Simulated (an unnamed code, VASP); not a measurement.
# HfS2 in two plane-wave programs, part 2 of 2

Wanted: the spread between two codes on one cell, functional and k mesh. The cell is taken from a series of runs on this material, whose earlier steps may have relaxed, scaled, displaced or heated it; both programs get it as it stands.

VASP 6.6.1 and the unnamed code.

So far: The starting structure; VASP: zone-centre phonons, PBEsol with D3(BJ).

### Step 3. The unnamed code: zone-centre phonons, PBEsol with D3(BJ)

Level of this step: the unnamed code beside VASP: Kohn-Sham DFT, plane waves, PBEsol with D3(BJ) (unnamed code).

The unnamed code runs on its PAW soft_1 files.

The same cell, functional, mesh and smearing now go to the unnamed code, which takes its cutoff from its data sets.

input.yaml

```yaml
crystal:
  lattice:
    - [3.4514710882, 0.0, 0.0]
    - [-1.7257355441, 2.9890616429, 0.0]
    - [0.0, 0.0, 5.3024054575]
  atoms:
    - { symbol: S, position: [0.6666666667, 0.3333333333, 0.7206373431] }
    - { symbol: S, position: [0.3333333333, 0.6666666667, 0.2793626569] }
    - { symbol: Hf, position: [0.0, 0.0, 0.0] }
kpoints:
  mp_grid: { grid: [15, 15, 8] }
hamiltonian:
  xc: pbesol
  dispersion: d3bj
  pseudopotentials: { kind: paw, paw: { folder: soft_1 }, xc_functional: pbe }
scf:
  occupations: { method: gaussian, width: 0.02 }
output:
  eigenvalues: true
phonons:
  method: dfpt
```

Started as:

```console
$ dft run input.yaml --threads 4 --pin off --max-ram 10240MiB --backend cpu --events-out ev --progress --plain --runs-dir out
```

Numbers of over 12 decimals in the logs are rounded to 6 here.

The program printed:

```text
Engine: dft, x86_64-unknown-linux-gnu
Pseudopotentials: kind: paw
Pseudopotential: S, paw, valence charge 6, recommended cutoff 420 eV (normal), soft_1/S.paw
Pseudopotential: Hf, paw, valence charge 26, recommended cutoff 420 eV (normal), soft_1/Hf.paw
Functional definition: PBEsol
  exchange = pbesol_x
  correlation = pbesol_c
Crystal: 3 atoms, lattice volume = 54.703 Å³
Basis set: ecut = 420 eV, 1085 PW (Γ), exchange–correlation on 48×48×72 points (8 copies of the dense FFT grid, shifted against one another)
Bands: 23, of which v1, the nominal top of the filled ones, is band 19 counted from 1 (18 counted from 0)
Symmetry: 12 space group operations
k-points: 488 of 1800 (irreducible under 2 space group operations, time reversal used)
Non-local potential: S, projectors of the file, l = 0: 2, l = 1: 2, l = 2: 1
Non-local potential: Hf, projectors of the file, l = 0: 3, l = 1: 2, l = 2: 2, l = 3: 3
PAW form: soft (Blöchl's): semilocal exchange-correlation on the pseudo side does not see the compensation charge
PAW frozen core: S, regenerated for the run's functional, and the local potential with it (the file was generated under x = pbe(κ = 0.804, μ = 0.219515), c = pbe(β = 0.066725))
PAW frozen core: Hf, regenerated for the run's functional, and the local potential with it (the file was generated under x = pbe(κ = 0.804, μ = 0.219515), c = pbe(β = 0.066725))
PAW one-centre angular grid: S, 110 points (default); XC on 64 Gauss nodes
PAW one-centre angular grid: Hf, 590 points (default); XC on 64 Gauss nodes
Initial density: superposition of atomic densities (chi_scale 0.1, normalization cell, long waves kept (reshape's long-wave potential 0.04 eV rms))
Initial wavefunctions: pseudopotential atomic-orbital guess
Functional: x = pbesol(κ = 0.804, μ = 0.123457), c = pbesol(β = 0.046)
SCF iter   1: F=—  HF=-17376.688323 eV  |F-HF|=—  |Δ(HF+E_count)|=         —  Δρ=8.11e-2  dr2=1.23e1  ethr=3.10e-3  ⟨swp⟩=6.1  Hψ=53418  notcnv=0
preconditioner: auto → Kerker (q_TF=auto, 2.568 Å⁻¹)  [metal: Δε(μ)=0.003 eV  Ē_g=12.610 eV  σ=0.020 eV  W_gap=0.08  n_scr=22 (ndim 8)  ℏωp=27.5 eV  f_vac=0.000  D(μ)=1.77/eV (n_scr^D=22)]
SCF iter   2: F=—  HF=-17374.958674 eV  |F-HF|=—  |Δ(HF+E_count)|=    1.73e0  Δρ=3.71e-2  dr2=2.85e0  ethr=3.10e-3  ⟨swp⟩=3.0  Hψ=25855  notcnv=0  defer=7
preconditioner: auto → Resta (q_TF=auto, 2.568 Å⁻¹)  ε∞=6.2  [insulator: Δε(μ)=0.026 eV  Ē_g=12.044 eV  σ=0.020 eV  W_gap=0.63  n_scr=22 (ndim 8)  ℏωp=27.5 eV  f_vac=0.000  D(μ)=0.24/eV (n_scr^D=0)  ε∞_Penn≈6.2]
SCF iter   3: F=—  HF=-17374.348792 eV  |F-HF|=—  |Δ(HF+E_count)|=   6.10e-1  Δρ=1.54e-2  dr2=3.45e-1  ethr=3.10e-3  ⟨swp⟩=3.0  Hψ=21574  notcnv=0  defer=7
SCF iter   4: F=—  HF=-17374.215699 eV  |F-HF|=—  |Δ(HF+E_count)|=   1.33e-1  Δρ=8.38e-3  dr2=5.54e-2  ethr=9.08e-4  ⟨swp⟩=3.0  Hψ=25268  notcnv=0  defer=3
SCF iter   5: F=—  HF=-17374.207954 eV  |F-HF|=—  |Δ(HF+E_count)|=   7.75e-3  Δρ=2.98e-3  dr2=5.40e-3  ethr=1.46e-4  ⟨swp⟩=2.1  Hψ=19921  notcnv=0  defer=3
SCF iter   6: F=—  HF=-17374.207540 eV  |F-HF|=—  |Δ(HF+E_count)|=   4.14e-4  Δρ=6.08e-4  dr2=2.59e-4  ethr=1.42e-5  ⟨swp⟩=2.1  Hψ=20613  notcnv=0  defer=4
SCF iter   7: F=—  HF=-17374.207776 eV  |F-HF|=—  |Δ(HF+E_count)|=   2.36e-4  Δρ=1.76e-4  dr2=2.20e-5  ethr=6.83e-7  ⟨swp⟩=2.0  Hψ=20530  notcnv=0  defer=3
SCF iter   8: F=—  HF=-17374.207782 eV  |F-HF|=—  |Δ(HF+E_count)|=   5.51e-6  Δρ=4.78e-5  dr2=1.41e-6  ethr=5.79e-8  ⟨swp⟩=2.0  Hψ=18530  notcnv=0  defer=3
SCF iter   9: F=—  HF=-17374.207784 eV  |F-HF|=—  |Δ(HF+E_count)|=   2.16e-6  Δρ=1.50e-5  dr2=1.91e-7  ethr=3.71e-9  ⟨swp⟩=2.4  Hψ=18804  notcnv=0  defer=3
SCF iter  10: F=—  HF=-17374.207784 eV  |F-HF|=—  |Δ(HF+E_count)|=   3.54e-8  Δρ=2.82e-6  dr2=5.01e-9  ethr=5.03e-10  ⟨swp⟩=2.0  Hψ=18487  notcnv=0  defer=3
SCF iter  11: F=—  HF=-17374.207784 eV  |F-HF|=—  |Δ(HF+E_count)|=   2.47e-9  Δρ=6.33e-7  dr2=2.08e-10  ethr=1.32e-11  ⟨swp⟩=2.0  Hψ=19062  notcnv=0  defer=3
SCF iter  12: F=-17374.207784 eV  HF=-17374.207784 eV  |F-HF|=7.28e-12  |Δ(HF+E_count)|=  6.55e-11  Δρ=9.08e-8  dr2=4.80e-12  ethr=1.00e-12  ⟨swp⟩=6.3  Hψ=61802  notcnv=0
the search or the solves at the SCF's close seem to have found levels that the self-consistency loop had missed (the run counts 2). By its estimate they hold under 1e-12 electrons; where the run keeps them, the occupations were computed again with them
SCF 1 converged in 12 iterations: F = -17374.207784 eV  dr2 = 4.80e-12
  greatest PAW one-centre occupation: 0.998 electrons in one spin orbital (limit 2), on the Hf atom at site 2 (counted from 0), in its partial waves of l = 0
DFPT response loops at Γ: preconditioner auto → Kerker (q_TF=auto, 2.568 Å⁻¹) (partly filled bands, converged f_vac=0.007); β = 1.00, the filter's whole step (`scf.mixing.beta` (0.50) is not read by the response loops under this deck's `scf.mixing.preconditioner`; to damp them name `kerker` or `kerker_dos`, under which they read `scf.mixing.beta`, and type it under 1.00, their step now; both keys bind the ground state too); Broyden in place of MSR1
SCF converged after 12 iterations
Free energy (F): -17374.207784 eV
Harris-Foulkes:  -17374.207784 eV  (|F-HF|=7.28e-12)
Internal energy: -17374.207749 eV  (E = F + TS)
E sigma→0 (E₀):  -17374.207767 eV
Entropy (-TS):   -0.000035 eV (-0.012 meV/atom)
Fermi energy:    12.211317 eV
--- Per-component energies (eV) ---
  E_band       = -108.032565
  E_kinetic    = 624.161882
  E_local      = -8549.548265  (includes V_loc(G=0)·N_el)
  E_nonlocal   = 137.806451
  E_hartree    = 4093.421088
  E_xc         = -443.000964
  E_vxc        = -422.951833  (∫ρ·V_xc dr)
  E_paw        = -8762.545024  (= ΣΔE_a)
  E_vpaw       = -84.343105  (= ΣTr[D̂ρ^β])
  E_aug_tail   = 0.000081  (compensation charges beyond the density's cutoff)
  E_ewald      = -4474.751081
  E_disp       = -1.126872  (pairwise vdW)
  E_core_change = 1.374955  (= ΣΔE_core)
  E_smearing   = -0.000035  (= −TS)
  E_closure    = -0.000000  (closes the sum)
  Σ components = -17374.207784   (vs F -17374.207784, Δ=0.00e0)
--- Band table (eV; the first three rows and the last of 488) ---
  k-point 0: bands = [... 15 lower, 8.7572, 11.8222, 11.8222, 12.3448, 13.6699, 13.6699, 13.8922, 16.5630]
  k-point 1: bands = [... 15 lower, 8.7789, 11.7405, 11.7405, 11.8297, 13.6473, 13.6473, 14.1050, 16.7299]
  k-point 2: bands = [... 15 lower, 8.8343, 10.8142, 11.5526, 11.5526, 13.5909, 13.5909, 14.3246, 17.1606]
  k-point 487: bands = [... 15 lower, 8.0421, 8.8319, 9.2286, 10.1427, 13.9845, 14.7365, 16.4639, 17.3213]
--- Phonons (Γ-DFPT): 4 representative perturbations + reference, on 488 of 1800 k-points (Σ response iterations 14) ---
  k mesh reduced under 2 symmetry operations, with k and −k counted as one. Each operation leaves every solved perturbation unchanged. A smaller set is not used because it would not reduce the number of displacements times k-points to solve
  ASR residual: 1.289e-4 → 0.000e0 eV/Å²; symmetrization residual: 6.746e-5 eV/Å²
  pairwise dispersion correction: d3bj (s6 = 1.0, s8 = 2.9491, a1 = 0.4466, a2_bohr = 6.1742), with the weights of each atom's references fixed at the reference crystal's, and the forces and stress that the weights' published response gives there kept as a pressure on the atom's counted neighbours (hamiltonian.dispersion)
  ASR residual per site (eV/Å²): 2.95e-5 2.95e-5 1.29e-4
  Γ frequencies (cm⁻¹): 0.00 0.00 0.00 178.79 178.79 273.71 273.71 335.02 373.79
  non-analytic LO–TO correction: not included (Born effective charges unavailable; polar crystals: no LO–TO splitting at Γ)
```

Run time: 52 s. Hardware: 4 threads of Intel Xeon Platinum 8375C at 2.90GHz (Ice Lake), shared host; peak memory 1.9 GiB.

### Step 4. Differences

Known differences besides the potentials themselves: the data sets hold 38 valence electrons in the unnamed code (on its PAW soft_1 files) and 22 in VASP; the cutoff is 420 eV in the unnamed code and 500 eV in VASP; the unnamed code makes its cores anew for this functional, VASP keeps those of its PBE data sets; the unnamed code takes the dispersion share of the force constants at frozen C6 weights, VASP differentiates the full forces; VASP uses finite displacements, the unnamed code perturbation theory. Total energies have different zeros and are not compared.

The two programs side by side:

| quantity | unnamed code | VASP | difference |
| --- | --- | --- | --- |
| optical mode 1 to 2 (cm⁻¹) | 178.8 | 177.7 | +0.61 % |
| optical mode 3 to 4 (cm⁻¹) | 273.7 | 273.9 | -0.06 % |
| optical mode 5 (cm⁻¹) | 335.0 | 335.7 | -0.22 % |
| optical mode 6 (cm⁻¹) | 373.8 | 372.4 | +0.38 % |

Modes are paired by rising frequency, not by their patterns, so a pair may set unlike modes beside each other; they are those without the splitting of longitudinal modes.

### Step 5. Outcome

```json
{"r.m.s. difference of the optical zone-centre modes, each program's sorted by frequency (zone-centre phonons, PBEsol with D3(BJ))": "0.91 cm⁻¹", "difference in optical mode 1 to 2 (zone-centre phonons, PBEsol with D3(BJ))": "+0.6 %"}
```

What this shows: The r.m.s. difference of the optical zone-centre modes, each program's sorted by frequency is 0.91 cm⁻¹ (zone-centre phonons, PBEsol with D3(BJ)). The data sets hold unlike numbers of valence electrons (38 in the unnamed code and 22 in VASP), so part of the differences may come from the potentials. Among the rows given in per cent, the largest difference of the zone-centre phonons, PBEsol with D3(BJ) pair is in optical mode 1 to 2, +0.6 %. How closely two codes agree says nothing of how well the functional describes the real material.

[Lines on the potential files, build, host, timing and source positions are cut from VASP's logs without a mark.]

[Logs are printed without paths, hosts, clocks, repeated set-up lines and the standing remarks that a program may print on its own settings, such as how far it seeks lower states.]

[Hosts, paths, dates, database ids (printed as entryN), source tags and the programs' standing remarks are cut or masked in the printed files.]

[VASP runs that did not converge can be left out without a line of their own.]
